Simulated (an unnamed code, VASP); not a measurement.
# Cross-check of BN between VASP and the unnamed code, part 2 of 2

One calculation is typed for both programs; each brings its own data sets. How far apart do they land? The structure shown is the end of the unnamed-code relaxation below.

VASP 6.6.1 and the unnamed code.

So far. Step 3 (VASP: single point, PBE, pair 1): The run ends at a pressure of 15.31 GPa, with forces up to 0.0071 eV/Å.

## Step 6: VASP: single point, PBE, pair 2

Level of this step: PBE; plane waves and PAW (B, N) (VASP).

The same cell, functional and mesh now go to VASP, with its own data sets.

Contents of INCAR:

```
SYSTEM = BN
PREC = Accurate
ENCUT = 600
EDIFF = 1E-06
NELM = 120
ISMEAR = 0
SIGMA = 0.01
LREAL = .FALSE.
ALGO = Normal
GGA = PE
NBANDS = 10
LORBIT = 11
LWAVE = .FALSE.
LCHARG = .FALSE.
ISIF = 2
LASPH = .TRUE.
GGA_COMPAT = .FALSE.
EFERMI = MIDGAP
```

Contents of POSCAR:

```
BN
1.0
    0.0421375021      1.7998190475      1.7998190475
    1.7998190475      0.0421375021      1.7998190475
    1.7998190475      1.7998190475      0.0421375021
B N
1 1
Direct
    0.0003426058      0.0003426058      0.0003426058
    0.2496573942      0.2496573942      0.2496573942
```

Contents of KPOINTS:

```
Automatic mesh
0
Gamma
12 12 12
0 0 0
```

The projector-augmented-wave data sets are B and N (PBE family, release 64).

Run with:

```bash
$ mpirun -np 1 vasp_std
```

Numbers of over 12 decimals in the logs are rounded to 6 here.

What it wrote:

```text
[... set-up lines as in an earlier step ...]
 entering main loop
       N       E                     dE             d eps       ncg     rms          rms(c)
DAV:   1     0.154745154597E+02    0.15475E+02   -0.56499E+03  3876   0.900E+02
DAV:   2    -0.178170719161E+02   -0.33292E+02   -0.32190E+02  4528   0.200E+02
DAV:   3    -0.184285766317E+02   -0.61150E+00   -0.61054E+00  4482   0.235E+01
DAV:   4    -0.184293703833E+02   -0.79375E-03   -0.79372E-03  4218   0.904E-01
[...]
DAV:  10    -0.173772421084E+02   -0.72773E-04   -0.11248E-04  4262   0.102E-01    0.158E-02
DAV:  11    -0.173772467025E+02   -0.45941E-05   -0.74051E-06  4504   0.248E-02    0.902E-03
DAV:  12    -0.173772468297E+02   -0.12726E-06   -0.11923E-06  2474   0.889E-03
   1 F= -.17377247E+02 E0= -.17377247E+02  d E =0.000000E+00
```

From OUTCAR (step 6):

```text
  Total        1.6836653      1.6836653      1.6836653     -0.8339595     -0.8339595     -0.8339595
  in kB      239.7578234    239.7578234    239.7578234   -118.7577537   -118.7577537   -118.7577537
  external PRESSURE =     239.7578234 kB  Pullay stress =       0.0000000 kB

 POSITION                                       TOTAL-FORCE (eV/Angst)
 -----------------------------------------------------------------------------------
      0.00125      0.00125      0.00125         0.006103      0.006103      0.006103
      0.90920      0.90920      0.90920        -0.006103     -0.006103     -0.006103
 -----------------------------------------------------------------------------------
    total drift:                               -0.000017     -0.000017     -0.000017

  FREE ENERGIE OF THE ION-ELECTRON SYSTEM (eV)
  ---------------------------------------------------
  free  energy   TOTEN  =       -17.3772468297 eV

  energy  without entropy=      -17.3772468297  energy(sigma->0) =      -17.37724683

[... 1 part as in an earlier step ...]

[... 2 further parts left out ...]
[key lines of the parts left out:]
E-fermi :  10.2922
```

The run ends at a pressure of 23.98 GPa, with forces up to 0.011 eV/Å.

## Step 7: Side by side

The two programs side by side:

```
              quantity  unnamed  VASP  difference
        pressure (GPa)   23.57  23.98       -0.40
gap on the k mesh (eV)   4.396  4.389      +0.007
```

The largest component of a force difference here is 6 meV/Å. A gap on the mesh is an upper bound, since the band edges may lie between its points.

## Step 8: unnamed code: relaxation, PBE

This run makes the geometry at which the two programs are then compared. The cell compared in this pair holds 11.04 Å³, against 11.25 Å³ for the pair before.

The structure compared here is the end of the unnamed-code relaxation.

Contents of input.yaml:

```yaml
crystal:
  lattice:
    - [0.0542177876, 1.7937789047, 1.7937789047]
    - [1.7937789047, 0.0542177876, 1.7937789047]
    - [1.7937789047, 1.7937789047, 0.0542177876]
  atoms:
    - { symbol: B, position: [0.0003426058, 0.0003426058, 0.0003426058] }
    - { symbol: "N", position: [0.2496573942, 0.2496573942, 0.2496573942] }
  conventional_axes: [[-1, 1, 0], [0, -1, 1], [1, 1, 1]]
kpoints:
  mp_grid: { grid: [12, 12, 12] }
hamiltonian:
  xc: pbe
  pseudopotentials: { kind: paw, paw: { folder: soft_1 } }
scf:
  occupations: { method: fixed }
output:
  forces: true
  stress: true
  eigenvalues: true
relax:
  adjacent_minimum: "off"
  f_tol: 0.001
  max_steps: 60
  cell: { stress_tol: 0.01, fix: [a, b, gamma] }
```

Run with:

```bash
$ dft run input.yaml --threads 4 --pin off --max-ram 10240MiB --backend cpu --events-out ev --progress --plain --runs-dir out
```

What it wrote:

```text
[...]
Crystal: 2 atoms, lattice volume = 11.020 Å³
Basis set: ecut = 420 eV, 211 PW (Γ), exchange–correlation on 36×36×36 points (8 copies of the dense FFT grid, shifted against one another)
Bands: 8, of which v1, the nominal top of the filled ones, is band 4 counted from 1 (3 counted from 0)
Symmetry: 6 space group operations
[...]
k-points: 189 of 1728 (time reversal used)
[...]
--- Band table (eV; the first three rows and the last of 189) ---
[...]
--- Relaxed structure (5 steps of the walk, 5 accepted, 2 SCFs on fresh bases) ---
[...]
cell:  # Å, volume = 11.0384 Å³
    - [0.056217, 1.795778, 1.795778]
    - [1.795778, 0.056217, 1.795778]
    - [1.795778, 1.795778, 0.056217]
  atoms:
    - { symbol: B, position: [0.000540418, 0.000540418, 0.000540418] }
    - { symbol: N, position: [0.249460, 0.249460, 0.249460] }
[key lines of the parts left out:]
SCF converged after 5 iterations
Free energy (F): -542.145262 eV
Fermi energy:    12.418199 eV
P = ⅓ Tr σ = 32.9312 GPa (329.312 kbar)
```

The job ended after 11 s (4 threads of Intel Xeon at 2.50GHz (Skylake/Cascade Lake), shared host; peak memory 0.34 GiB).

## Step 9: VASP: single point, PBE, pair 3

The same cell, functional and mesh now go to VASP, with its own data sets.

INCAR is that of step 6.

Contents of POSCAR:

```
BN
1.0
    0.0562170745      1.7957781916      1.7957781916
    1.7957781916      0.0562170745      1.7957781916
    1.7957781916      1.7957781916      0.0562170745
B N
1 1
Direct
    0.0005404182      0.0005404182      0.0005404182
    0.2494595818      0.2494595818      0.2494595818
```

KPOINTS is that of step 6.

Run with:

```bash
$ mpirun -np 1 vasp_std
```

What it wrote:

```text
[... set-up lines as in an earlier step ...]
 entering main loop
       N       E                     dE             d eps       ncg     rms          rms(c)
DAV:   1     0.152540390522E+02    0.15254E+02   -0.55586E+03  3860   0.900E+02
DAV:   2    -0.178395967290E+02   -0.33094E+02   -0.32140E+02  4502   0.203E+02
DAV:   3    -0.184049726020E+02   -0.56538E+00   -0.56460E+00  4460   0.230E+01
DAV:   4    -0.184056951676E+02   -0.72257E-03   -0.72254E-03  4176   0.891E-01
[...]
DAV:  10    -0.173148313636E+02   -0.70759E-04   -0.11303E-04  4256   0.102E-01    0.161E-02
DAV:  11    -0.173148358302E+02   -0.44665E-05   -0.70848E-06  4480   0.247E-02    0.885E-03
DAV:  12    -0.173148360049E+02   -0.17472E-06   -0.10606E-06  2490   0.861E-03
   1 F= -.17314836E+02 E0= -.17314836E+02  d E =0.000000E+00
```

From OUTCAR (step 9):

```text
  Total        2.3025610      2.3025610      2.3025610     -1.1426404     -1.1426404     -1.1426404
  in kB      334.2061811    334.2061811    334.2061811   -165.8490199   -165.8490199   -165.8490199
  external PRESSURE =     334.2061811 kB  Pullay stress =       0.0000000 kB

 POSITION                                       TOTAL-FORCE (eV/Angst)
 -----------------------------------------------------------------------------------
      0.00197      0.00197      0.00197         0.008097      0.008097      0.008097
      0.90997      0.90997      0.90997        -0.008097     -0.008097     -0.008097
 -----------------------------------------------------------------------------------
    total drift:                               -0.000005     -0.000005     -0.000005

  FREE ENERGIE OF THE ION-ELECTRON SYSTEM (eV)
  ---------------------------------------------------
  free  energy   TOTEN  =       -17.3148360049 eV

  energy  without entropy=      -17.3148360049  energy(sigma->0) =      -17.31483600

[... 1 part as in an earlier step ...]

[... 2 further parts left out ...]
[key lines of the parts left out:]
E-fermi :  10.5561
```

The run ends at a pressure of 33.42 GPa, with forces up to 0.014 eV/Å.

## Step 10: Comparison

The two programs side by side:

```
              quantity  unnamed  VASP  difference
        pressure (GPa)   32.93  33.42       -0.49
gap on the k mesh (eV)   4.344  4.335      +0.009
```

The largest component of a force difference here is 8 meV/Å. A gap on the mesh is an upper bound, since the band edges may lie between its points.

## Step 11: Outcome

```
difference in gap on the k mesh (single point, PBE, pair 1) : 0.0071 eV
difference in gap on the k mesh (single point, PBE, pair 2) : 0.0073 eV
r.m.s. force difference (single point, PBE, pair 2)         : 6.1 meV/Å
difference in gap on the k mesh (single point, PBE, pair 3) : 0.0087 eV
r.m.s. force difference (single point, PBE, pair 3)         : 8.1 meV/Å
```

The r.m.s. force difference is 8.1 meV/Å (single point, PBE, pair 3), within the 12 meV/Å picked in this series as the mark of a large difference. 10 further pairs of this series are not shown here. Such differences can come from data sets, numerical settings and the points named under the comparisons, not from the functional's error against experiment.

[Lines on the potential files, build, host, timing and source positions are cut from VASP's logs without a mark.]

[Logs are printed without paths, hosts, clocks, repeated set-up lines and the standing remarks that a program may print on its own settings, such as how far it seeks lower states.]

[Hosts, paths, dates, database ids (printed as entryN), source tags and the programs' standing remarks are cut or masked in the printed files.]

[VASP runs that did not converge can be left out without a line of their own.]
